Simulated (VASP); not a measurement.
# Hf2SnC under strain, part 3 of 5

How does the pressure of Hf2SnC answer to a change of volume? The bands are shown for each cell. All runs use PBEsol. Left out of this account: at least 1 further run (fields: a reference on another mesh). The start is a computed cell from the Materials Project.

VASP 6.6.1; PBEsol; plane waves and PAW (Hf_pv, Sn_d, C).

Still holding for the runs below: Spin-orbit coupling is off here; it can split and shift levels that hold much weight on Hf and Sn by tenths of an eV or more.

So far, pressure (GPa): step 2 (bands, cell as listed) -2.95; step 3 (cell volume +4.0 %) -8.60.

## (4) Bands, volume times 1.08

The cell is expanded evenly, with fractional positions held.

The input, INCAR:

```
SYSTEM = Hf2SnC
PREC = Accurate
ENCUT = 520
EDIFF = 1E-06
NELM = 100
ISMEAR = -1
SIGMA = 0.05
LREAL = .FALSE.
ALGO = Normal
GGA = PS
NBANDS = 59
LASPH = .TRUE.
LORBIT = 11
LWAVE = .FALSE.
LCHARG = .FALSE.
KPAR = 8
```

The input, POSCAR:

```
Hf2SnC
1.0
    3.4132404077      0.0000000000      0.0000000000
   -1.7066202038      2.9559529022      0.0000000000
    0.0000000000      0.0000000000     14.7908947319
Hf Sn C
4 2 2
Direct
    0.3333333300      0.6666666700      0.0843876500
    0.6666666700      0.3333333300      0.5843876500
    0.6666666700      0.3333333300      0.9156123500
    0.3333333300      0.6666666700      0.4156123500
    0.3333333300      0.6666666700      0.7500000000
    0.6666666700      0.3333333300      0.2500000000
    0.0000000000      0.0000000000      0.0000000000
    0.0000000000      0.0000000000      0.5000000000
```

The input, KPOINTS:

```
Automatic mesh
0
Gamma
10 10 2
0 0 0
```

The input, KPOINTS_OPT:

```
Line mode
12
Line-mode
Reciprocal
  0.00000000   0.00000000   0.00000000 GAMMA
  0.50000000   0.00000000   0.00000000 M

  0.50000000   0.00000000   0.00000000 M
  0.33333333   0.33333333   0.00000000 K

  0.33333333   0.33333333   0.00000000 K
  0.00000000   0.00000000   0.00000000 GAMMA

  0.00000000   0.00000000   0.00000000 GAMMA
  0.00000000   0.00000000   0.50000000 A

  0.00000000   0.00000000   0.50000000 A
  0.50000000   0.00000000   0.50000000 L

  0.50000000   0.00000000   0.50000000 L
  0.33333333   0.33333333   0.50000000 H

  0.33333333   0.33333333   0.50000000 H
  0.00000000   0.00000000   0.50000000 A

  0.50000000   0.00000000   0.50000000 L
  0.50000000   0.00000000   0.00000000 M

  0.33333333   0.33333333   0.00000000 K
  0.33333333   0.33333333   0.50000000 H
```

Potentials, in the order of the species: Hf_pv, Sn_d and C (PBE family, release 64).

On the command line:

```sh
$ mpirun -np 8 vasp_std
```

Log:

```text
[... set-up lines as in an earlier step ...]
 entering main loop
       N       E                     dE             d eps       ncg     rms          rms(c)
DAV:   1     0.680838943793E+03    0.68084E+03   -0.35519E+04  3558   0.160E+03
DAV:   2     0.199080370530E+02   -0.66093E+03   -0.61599E+03  3320   0.485E+02
DAV:   3    -0.784014237439E+02   -0.98309E+02   -0.93625E+02  3752   0.141E+02
DAV:   4    -0.847538107900E+02   -0.63524E+01   -0.62227E+01  4256   0.346E+01
DAV:   5    -0.849769702580E+02   -0.22316E+00   -0.22237E+00  4224   0.698E+00    0.926E+01
DAV:   6    -0.761045817153E+02    0.88724E+01   -0.21639E+01  3890   0.157E+01    0.548E+01
DAV:   7    -0.761565704344E+02   -0.51989E-01   -0.57633E+00  3936   0.825E+00    0.178E+01
DAV:   8    -0.761246953300E+02    0.31875E-01   -0.52393E-01  3888   0.273E+00    0.345E+00
DAV:   9    -0.761017432466E+02    0.22952E-01   -0.12559E-01  4136   0.138E+00    0.229E+00
DAV:  10    -0.760994007551E+02    0.23425E-02   -0.25518E-02  4117   0.681E-01    0.144E+00
DAV:  11    -0.760986893969E+02    0.71136E-03   -0.35612E-03  3949   0.265E-01    0.437E-01
DAV:  12    -0.760986900943E+02   -0.69743E-06   -0.39841E-04  4130   0.715E-02    0.192E-01
DAV:  13    -0.760986649339E+02    0.25160E-04   -0.12947E-04  3965   0.343E-02    0.204E-02
DAV:  14    -0.760986646602E+02    0.27371E-06   -0.11895E-05  3595   0.122E-02    0.110E-02
DAV:  15    -0.760986642347E+02    0.42548E-06   -0.67121E-07  2253   0.300E-03
   1 F= -.76098664E+02 E0= -.76087373E+02  d E =-.225824E-01
 Start KPOINTS_OPT (optional k-point list driver)
k-point batch [1-28\108]
       N       E                     dE             ncg
DAV:   1    -0.137552936417E+04   -0.60565E+05     3575
DAV:   2    -0.195910282854E+05   -0.18215E+05     3312
DAV:   3    -0.222863577448E+05   -0.26953E+04     3697
DAV:   4    -0.224593681541E+05   -0.17301E+03     4208
DAV:   5    -0.224657110465E+05   -0.63429E+01     4296
DAV:   6    -0.224659351788E+05   -0.22413E+00     4305
DAV:   7    -0.224659468408E+05   -0.11662E-01     5021
DAV:   8    -0.224659469048E+05   -0.63929E-04     4200
DAV:   9    -0.224659469066E+05   -0.18353E-05     3034
DAV:  10    -0.224659469069E+05   -0.32430E-06     2643
[...]
k-point batch [85-108\108]
       N       E                     dE             ncg
DAV:   1    -0.465888605215E+03   -0.68211E+05     3093
DAV:   2    -0.159127643168E+05   -0.15447E+05     2848
DAV:   3    -0.182073353601E+05   -0.22946E+04     3183
DAV:   4    -0.183489671195E+05   -0.14163E+03     3648
DAV:   5    -0.183541414766E+05   -0.51744E+01     3672
DAV:   6    -0.183543495255E+05   -0.20805E+00     3721
DAV:   7    -0.183543595896E+05   -0.10064E-01     4229
DAV:   8    -0.183543596459E+05   -0.56313E-04     3727
DAV:   9    -0.183543596468E+05   -0.92202E-06     2570
```

The job ended after 2.1 min (8 MPI ranks of Intel Xeon 6975P-C (Granite Rapids), shared host; peak memory 4.5 GiB).

OUTCAR, selected parts (step 4):

```text
  LATTYP: Found a hexagonal cell.
 ALAT       =     3.4132404077
 C/A-ratio  =     4.3333879145

 Found     28 irreducible k-points:

   ENCUT  =  520.0 eV  38.22 Ry    6.18 a.u.   6.35  6.35 27.50*2*pi/ulx,y,z

   NELECT =      76.0000    total number of electrons

 E-fermi :   6.6294

 k-point     1 :       0.0000    0.0000    0.0000
  band No.  band energies     occupation
    ...
     31       3.6831      2.00000
     32       3.7086      2.00000
     33       3.7086      2.00000
     34       4.2072      2.00000
     35       6.6139      1.15323
     36       7.3336      0.00000
     37       7.4336      0.00000
     38       7.4336      0.00000
     39       7.4756      0.00000
     40       7.4756      0.00000
    ...

 k-point     2 :       0.1000   -0.0000    0.0000
  band No.  band energies     occupation
    ...
     31       3.7255      2.00000
     32       3.7475      2.00000
     33       3.9519      2.00000
     34       4.2434      2.00000
     35       6.6813      0.52328
     36       6.9416      0.00388
     37       7.0261      0.00072
     38       7.4072      0.00000
     39       7.5700      0.00000
     40       7.6404      0.00000
    ...

  Total      -12.2051829    -12.2051829    -12.3850373     -0.0000000     -0.0000000      0.0000000
  in kB     -131.0376332   -131.0376332   -132.9685905     -0.0000000     -0.0000000      0.0000000
  external PRESSURE =    -131.6812857 kB  Pullay stress =       0.0000000 kB

  energy-cutoff  :      520.00
  volume of cell :      149.23
      direct lattice vectors                 reciprocal lattice vectors
     3.413240408  0.000000000  0.000000000     0.292976726  0.169150192  0.000000000
    -1.706620204  2.955952902  0.000000000     0.000000000  0.338300383  0.000000000
     0.000000000  0.000000000 14.790894732     0.000000000  0.000000000  0.067609162

 POSITION                                       TOTAL-FORCE (eV/Angst)
 -----------------------------------------------------------------------------------
     -0.00000      1.97064      1.24817        -0.000000      0.000000     -0.711473
      1.70662      0.98532      8.64362         0.000000     -0.000000     -0.711473
      1.70662      0.98532     13.54273         0.000000     -0.000000      0.711473
     -0.00000      1.97064      6.14728        -0.000000      0.000000      0.711473
     -0.00000      1.97064     11.09317         0.000000     -0.000000      0.000000
      1.70662      0.98532      3.69772        -0.000000     -0.000000      0.000000
      0.00000      0.00000      0.00000        -0.000000     -0.000000      0.000000
      0.00000      0.00000      7.39545        -0.000000     -0.000000      0.000000
 -----------------------------------------------------------------------------------
    total drift:                               -0.000009      0.000005     -0.000000

  FREE ENERGIE OF THE ION-ELECTRON SYSTEM (eV)
  ---------------------------------------------------
  free  energy   TOTEN  =       -76.0986642347 eV

  energy  without entropy=      -76.0760818265  energy(sigma->0) =      -76.08737303

 total charge
# of ion       s       p       d       tot
------------------------------------------
    1        0.291   6.440   1.609   8.340
    2        0.291   6.440   1.609   8.340
    3        0.291   6.440   1.609   8.340
    4        0.291   6.440   1.609   8.340
    5        1.166   1.173   9.981  12.321
    6        1.166   1.173   9.981  12.321
    7        0.854   1.474   0.000   2.328
    8        0.854   1.474   0.000   2.328
--------------------------------------------------
tot          5.206  31.054  26.399  62.658

[... 4 parts as in an earlier step ...]

[... 7 further parts left out ...]
```

Numbers from this step:

| Quantity | Value |
| --- | --- |
| free energy (TOTEN) | -76.0987 eV |
| energy at zero smearing | -76.0874 eV |
| Fermi energy | 6.629 eV |
| pressure | -13.17 GPa |

Electronic bands along the path, in eV, zero at the Fermi level; # counts the bands kept in this run:

| point | #11 | #12 | #13 | #14 | #15 | #16 | #17 | #18 |
| --- | --- | --- | --- | --- | --- | --- | --- | --- |
| Γ | -0.02 | 0.70 | 0.80 | 0.80 | 0.85 | 0.85 | 2.06 | 2.06 |
| 0.45 of the way | -0.96 | -0.69 | -0.34 | -0.31 | 1.05 | 1.16 | 1.57 | 1.61 |
| M | -2.22 | -2.05 | -1.79 | -1.75 | 1.06 | 1.39 | 1.95 | 2.10 |
| 0.45 of the way | -2.10 | -2.06 | -1.65 | -1.18 | -0.38 | 0.58 | 1.33 | 1.38 |
| K | -2.56 | -2.31 | -2.07 | -2.07 | -0.53 | 0.84 | 0.95 | 0.95 |
| 0.55 of the way | -1.25 | -0.66 | -0.56 | -0.28 | 0.42 | 0.43 | 1.35 | 1.42 |
| Γ | -0.02 | 0.70 | 0.80 | 0.80 | 0.85 | 0.85 | 2.06 | 2.06 |
| 0.55 of the way | 0.15 | 0.61 | 0.81 | 0.81 | 0.84 | 0.84 | 2.11 | 2.11 |
| A | 0.41 | 0.41 | 0.83 | 0.83 | 0.83 | 0.83 | 2.22 | 2.22 |
| 0.45 of the way | -0.85 | -0.85 | -0.29 | -0.29 | 1.24 | 1.24 | 1.32 | 1.32 |
| L | -2.12 | -2.12 | -1.76 | -1.76 | 1.56 | 1.56 | 1.62 | 1.62 |
| 0.45 of the way | -2.09 | -2.09 | -1.43 | -1.43 | 0.09 | 0.09 | 1.36 | 1.36 |
| H | -2.59 | -2.59 | -2.03 | -2.03 | 0.03 | 0.03 | 0.91 | 0.91 |
| 0.55 of the way | -1.09 | -1.09 | -0.03 | -0.03 | 0.08 | 0.08 | 1.57 | 1.57 |
| A | 0.41 | 0.41 | 0.83 | 0.83 | 0.83 | 0.83 | 2.22 | 2.22 |
| jump to L | -2.12 | -2.12 | -1.76 | -1.76 | 1.56 | 1.56 | 1.62 | 1.62 |
| 0.55 of the way | -2.19 | -2.07 | -1.78 | -1.75 | 1.18 | 1.44 | 1.86 | 1.96 |
| M | -2.22 | -2.05 | -1.79 | -1.75 | 1.06 | 1.39 | 1.95 | 2.10 |
| jump to K | -2.56 | -2.31 | -2.07 | -2.07 | -0.53 | 0.84 | 0.95 | 0.95 |
| 0.55 of the way | -2.59 | -2.41 | -2.05 | -2.05 | -0.34 | 0.49 | 0.92 | 0.92 |
| H | -2.59 | -2.59 | -2.03 | -2.03 | 0.03 | 0.03 | 0.91 | 0.91 |

Of the projections kept (Hf, Sn, C), the largest for each band there, as a share of the weight inside these atoms' spheres; weight between the spheres isn't counted:

| point | #11 | #12 | #13 | #14 | #15 | #16 | #17 | #18 |
| --- | --- | --- | --- | --- | --- | --- | --- | --- |
| Γ | Hf 0.86 | Hf 0.98 | Hf 0.99 | Hf 0.99 | Hf 1.00 | Hf 1.00 | Hf 0.91 | Hf 0.91 |
| M | Hf 0.60 | Hf 0.55 | Hf 0.98 | Hf 0.94 | Hf 0.82 | Hf 0.54 | Sn 0.55 | Hf 0.73 |
| K | Sn 0.53 | Hf 0.39 | Hf 0.62 | Hf 0.62 | Hf 0.94 | Hf 0.84 | Hf 0.80 | Hf 0.80 |
| Γ | Hf 0.86 | Hf 0.98 | Hf 0.99 | Hf 0.99 | Hf 1.00 | Hf 1.00 | Hf 0.91 | Hf 0.91 |
| A | Hf 0.93 | Hf 0.93 | Hf 0.99 | Hf 0.99 | Hf 0.99 | Hf 0.99 | Hf 0.93 | Hf 0.93 |
| L | Hf 0.58 | Hf 0.58 | Hf 0.95 | Hf 0.95 | Hf 0.77 | Hf 0.77 | Hf 0.49 | Hf 0.49 |

Force by atom:

| atom | x (eV/Å) | y (eV/Å) | z (eV/Å) | size |
| --- | --- | --- | --- | --- |
| Hf1 | 0.000 | 0.000 | -0.711 | 0.711 |
| Hf2 | 0.000 | 0.000 | -0.711 | 0.711 |
| Hf3 | 0.000 | 0.000 | 0.711 | 0.711 |
| Hf4 | 0.000 | 0.000 | 0.711 | 0.711 |
| Sn5 | 0.000 | 0.000 | 0.000 | 0.000 |
| Sn6 | 0.000 | 0.000 | 0.000 | 0.000 |
| C7 | 0.000 | 0.000 | 0.000 | 0.000 |
| C8 | 0.000 | 0.000 | 0.000 | 0.000 |

 The pressure is -13.17 GPa.

Between step 2 and this run (cell volume +8.0 %) the value for the pressure moves from -2.95 GPa to -13.2 GPa.

## (5) Bands, sheared, principal strains -2.1, -0.2, +2.4 %

The first cell is sheared at its own volume, which lowers its symmetry.

INCAR is that of step 4.

Edit POSCAR of step 4 so:

```diff
@@ -2,5 +2,5 @@
 1.0
-    3.4132404077      0.0000000000      0.0000000000
-   -1.7066202038      2.9559529022      0.0000000000
-    0.0000000000      0.0000000000     14.7908947319
+    3.4020220000     -0.0244670000      0.0036080000
+   -1.7222000000      2.8404060000      0.0115620000
+    0.0156340000      0.0668780000     14.3623530000
 Hf Sn C
```

KPOINTS is that of step 4.

The input, KPOINTS_OPT:

```
Line mode
12
Line-mode
Reciprocal
 -0.50000000   0.50000000   0.00000000 X
  0.00000000   0.00000000   0.00000000 GAMMA

  0.00000000   0.00000000   0.00000000 GAMMA
  0.00000000   0.00000000   0.50000000 Y

 -0.50000000   0.50000000   0.50000000 L
  0.00000000   0.00000000   0.00000000 GAMMA

  0.00000000   0.00000000   0.00000000 GAMMA
  0.50000000   0.00000000   0.00000000 Z

  0.00000000   0.50000000   0.00000000 N
  0.00000000   0.00000000   0.00000000 GAMMA

  0.00000000   0.00000000   0.00000000 GAMMA
  0.50000000   0.00000000   0.50000000 M

  0.00000000   0.50000000   0.50000000 R
  0.00000000   0.00000000   0.00000000 GAMMA
```

On the command line:

```sh
$ mpirun -np 8 vasp_std
```

Log:

```text
[... set-up lines as in an earlier step ...]
 entering main loop
       N       E                     dE             d eps       ncg     rms          rms(c)
DAV:   1     0.698174647668E+03    0.69817E+03   -0.35593E+04 13249   0.164E+03
DAV:   2     0.223408099816E+02   -0.67583E+03   -0.63011E+03 12416   0.493E+02
DAV:   3    -0.790292017961E+02   -0.10137E+03   -0.96340E+02 13876   0.144E+02
DAV:   4    -0.854235838489E+02   -0.63944E+01   -0.62766E+01 15808   0.350E+01
DAV:   5    -0.856365654359E+02   -0.21298E+00   -0.21232E+00 15560   0.690E+00    0.106E+02
DAV:   6    -0.765049818213E+02    0.91316E+01   -0.21215E+01 14557   0.170E+01    0.618E+01
DAV:   7    -0.766613909801E+02   -0.15641E+00   -0.62853E+00 14370   0.844E+00    0.188E+01
DAV:   8    -0.766002664299E+02    0.61125E-01   -0.56371E-01 14351   0.291E+00    0.363E+00
DAV:   9    -0.765821410484E+02    0.18125E-01   -0.96046E-02 15218   0.132E+00    0.168E+00
DAV:  10    -0.765813577760E+02    0.78327E-03   -0.27388E-02 15342   0.694E-01    0.711E-01
DAV:  11    -0.765801561934E+02    0.12016E-02   -0.82935E-03 15209   0.294E-01    0.341E-01
DAV:  12    -0.765800509700E+02    0.10522E-03   -0.96928E-04 15072   0.126E-01    0.226E-01
DAV:  13    -0.765800460092E+02    0.49609E-05   -0.14045E-04 14756   0.404E-02    0.143E-01
DAV:  14    -0.765800317239E+02    0.14285E-04   -0.64232E-05 14296   0.254E-02    0.168E-02
DAV:  15    -0.765800318336E+02   -0.10970E-06   -0.68629E-06 12743   0.910E-03
   1 F= -.76580032E+02 E0= -.76569779E+02  d E =-.205053E-01
 Start KPOINTS_OPT (optional k-point list driver)
k-point batch [1-84\84]
       N       E                     dE             ncg
DAV:   1     0.440326314709E+04   -0.89098E+05    10796
DAV:   2    -0.522079563797E+05   -0.56611E+05     9976
DAV:   3    -0.606806308299E+05   -0.84727E+04    11544
DAV:   4    -0.612148997540E+05   -0.53427E+03    12456
DAV:   5    -0.612338578517E+05   -0.18958E+02    12848
DAV:   6    -0.612345426676E+05   -0.68482E+00    13277
DAV:   7    -0.612345720743E+05   -0.29407E-01    14701
DAV:   8    -0.612345722789E+05   -0.20461E-03    12727
DAV:   9    -0.612345722824E+05   -0.35025E-05     8978
DAV:  10    -0.612345722833E+05   -0.94822E-06     8229
```

Wall time 3.1 min (8 MPI ranks); peak memory 9.2 GiB; 19 min of CPU time.

OUTCAR, selected parts (step 5):

```text
   k-points           NKPTS =    104   k-points in BZ     NKDIM =    104   number of bands    NBANDS=     59

   ENCUT  =  520.0 eV  38.22 Ry    6.18 a.u.   6.33  6.18 26.70*2*pi/ulx,y,z

   NELECT =      76.0000    total number of electrons

 E-fermi :   7.3101

 k-point     1 :       0.0000    0.0000    0.0000
  band No.  band energies     occupation
    ...
     30       3.9634      2.00000
     31       3.9968      2.00000
     32       4.3170      2.00000
     33       4.3530      2.00000
     34       4.8036      2.00000
     35       7.4141      0.22209
     36       7.8522      0.00004
     37       7.9086      0.00001
     38       8.0989      0.00000
     39       8.4346      0.00000
    ...

  Total       -6.5023731      1.0209276     -1.5107644      1.3479783     -1.1024704     -0.2455580
  in kB      -75.3958339     11.8377837    -17.5175031     15.6299776    -12.7832833     -2.8472753
  external PRESSURE =     -27.0251844 kB  Pullay stress =       0.0000000 kB

 POSITION                                       TOTAL-FORCE (eV/Angst)
 -----------------------------------------------------------------------------------
     -0.01281      1.89109      1.22092        -0.024481     -0.053876     -0.073815
      1.70308      0.96957      8.39944        -0.016078     -0.132171     -0.069636
      1.70826      0.99172     13.15661         0.024481      0.053876      0.073815
     -0.00763      1.91324      5.97808         0.016078      0.132171      0.069636
     -0.00240      1.93561     10.78068         0.028100     -0.088406      0.008691
      1.69786      0.94721      3.59685        -0.028100      0.088406     -0.008691
      0.00000      0.00000      0.00000        -0.000000      0.000000      0.000000
      0.00782      0.03344      7.18118        -0.000000      0.000000      0.000000
 -----------------------------------------------------------------------------------
    total drift:                               -0.000000      0.000000      0.000000

  FREE ENERGIE OF THE ION-ELECTRON SYSTEM (eV)
  ---------------------------------------------------
  free  energy   TOTEN  =       -76.5800318336 eV

  energy  without entropy=      -76.5595265046  energy(sigma->0) =      -76.56977917

[... 1 part as in an earlier step ...]

[... 14 further parts left out ...]
```

The path and its labels are those of the sheared lattice, so a letter need not mean the same point as in the unstrained cell.

This step gave:

```
irreducible k-points    : 104
symmetry operations     : 2
free energy (TOTEN)     : -76.5800 eV
energy at zero smearing : -76.5698 eV
Fermi energy            : 7.310 eV
pressure                : -2.703 GPa
```

The electronic bands at the labelled points (eV, zero at the Fermi level; # counts the bands kept in this run):

| point | #10 | #11 | #12 | #13 | #14 | #15 | #16 | #17 |
| --- | --- | --- | --- | --- | --- | --- | --- | --- |
| X | -2.82 | -2.36 | -2.20 | -1.96 | -1.93 | 1.22 | 1.80 | 2.22 |
| 0.55 of the way | -2.19 | -1.13 | -0.83 | -0.54 | -0.44 | 1.13 | 1.39 | 1.68 |
| Γ | -2.51 | 0.10 | 0.54 | 0.60 | 0.79 | 1.12 | 1.16 | 2.08 |
| 0.55 of the way | -2.72 | 0.26 | 0.55 | 0.59 | 0.70 | 1.13 | 1.15 | 2.14 |
| Y | -2.96 | 0.50 | 0.50 | 0.57 | 0.58 | 1.14 | 1.14 | 2.25 |
| jump to L | -2.84 | -2.27 | -2.26 | -1.95 | -1.94 | 1.71 | 1.71 | 2.05 |
| 0.45 of the way | -2.25 | -1.61 | -1.42 | -1.06 | -0.93 | 1.31 | 1.48 | 1.57 |
| Γ | -2.51 | 0.10 | 0.54 | 0.60 | 0.79 | 1.12 | 1.16 | 2.08 |
| 0.55 of the way | -2.10 | -1.56 | -1.19 | -1.12 | -0.83 | 1.26 | 1.31 | 1.71 |
| Z | -2.94 | -2.27 | -2.10 | -1.95 | -1.92 | 1.25 | 1.56 | 2.17 |
| jump to N | -3.06 | -2.12 | -1.95 | -1.92 | -1.89 | 1.08 | 1.31 | 1.69 |
| 0.55 of the way | -2.08 | -0.96 | -0.72 | -0.23 | -0.17 | 0.99 | 1.13 | 1.50 |
| Γ | -2.51 | 0.10 | 0.54 | 0.60 | 0.79 | 1.12 | 1.16 | 2.08 |
| 0.55 of the way | -2.22 | -1.51 | -1.32 | -0.99 | -0.85 | 1.31 | 1.36 | 1.55 |
| M | -2.95 | -2.18 | -2.17 | -1.94 | -1.92 | 1.76 | 1.77 | 1.82 |
| jump to R | -3.12 | -2.03 | -2.03 | -1.90 | -1.89 | 1.33 | 1.34 | 1.87 |
| 0.55 of the way | -2.16 | -0.93 | -0.76 | -0.21 | -0.17 | 1.03 | 1.20 | 1.38 |
| Γ | -2.51 | 0.10 | 0.54 | 0.60 | 0.79 | 1.12 | 1.16 | 2.08 |

Of the projections kept (Hf, Sn, C), the largest for each band there, as a share of the weight inside these atoms' spheres; weight between the spheres isn't counted:

| point | #10 | #11 | #12 | #13 | #14 | #15 | #16 | #17 |
| --- | --- | --- | --- | --- | --- | --- | --- | --- |
| X | Hf 0.58 | Hf 0.60 | Hf 0.56 | Hf 0.98 | Hf 0.94 | Hf 0.80 | Hf 0.57 | Hf 0.71 |
| Γ | Hf 0.51 | Hf 0.88 | Hf 0.98 | Hf 1.00 | Hf 0.98 | Hf 0.99 | Hf 1.00 | Hf 0.89 |
| Y | Hf 0.57 | Hf 0.93 | Hf 0.94 | Hf 0.99 | Hf 0.99 | Hf 0.99 | Hf 0.99 | Hf 0.93 |
| L | Hf 0.58 | Hf 0.58 | Hf 0.58 | Hf 0.95 | Hf 0.96 | Hf 0.75 | Hf 0.75 | Hf 0.52 |
| Γ | Hf 0.51 | Hf 0.88 | Hf 0.98 | Hf 1.00 | Hf 0.98 | Hf 0.99 | Hf 1.00 | Hf 0.89 |
| Z | Hf 0.58 | Hf 0.61 | Hf 0.56 | Hf 0.97 | Hf 0.94 | Hf 0.80 | Hf 0.54 | Sn 0.51 |

Force by atom:

| atom | x (eV/Å) | y (eV/Å) | z (eV/Å) | size |
| --- | --- | --- | --- | --- |
| Hf1 | -0.024 | -0.054 | -0.074 | 0.095 |
| Hf2 | -0.016 | -0.132 | -0.070 | 0.150 |
| Hf3 | 0.024 | 0.054 | 0.074 | 0.095 |
| Hf4 | 0.016 | 0.132 | 0.070 | 0.150 |
| Sn5 | 0.028 | -0.088 | 0.009 | 0.093 |
| Sn6 | -0.028 | 0.088 | -0.009 | 0.093 |
| C7 | 0.000 | 0.000 | 0.000 | 0.000 |
| C8 | 0.000 | 0.000 | 0.000 | 0.000 |

 The pressure is -2.70 GPa, and the symmetry operations fall from 24 to 2.

(Continued in part 4 of 5.)

[Lines on the potential files, build, host, timing and source positions are cut from VASP's logs without a mark.]

[Logs are printed without paths, hosts, clocks, repeated set-up lines and the standing remarks that a program may print on its own settings, such as how far it seeks lower states.]

[Hosts, paths, dates, database ids (printed as entryN), source tags and the programs' standing remarks are cut or masked in the printed files.]

[A measured line is paired with the nearest computed mode of its activity, which favours agreement.]

[In band tables of VASP the shares of atoms and orbitals are scaled to a sum of 1 inside the atoms' spheres.]
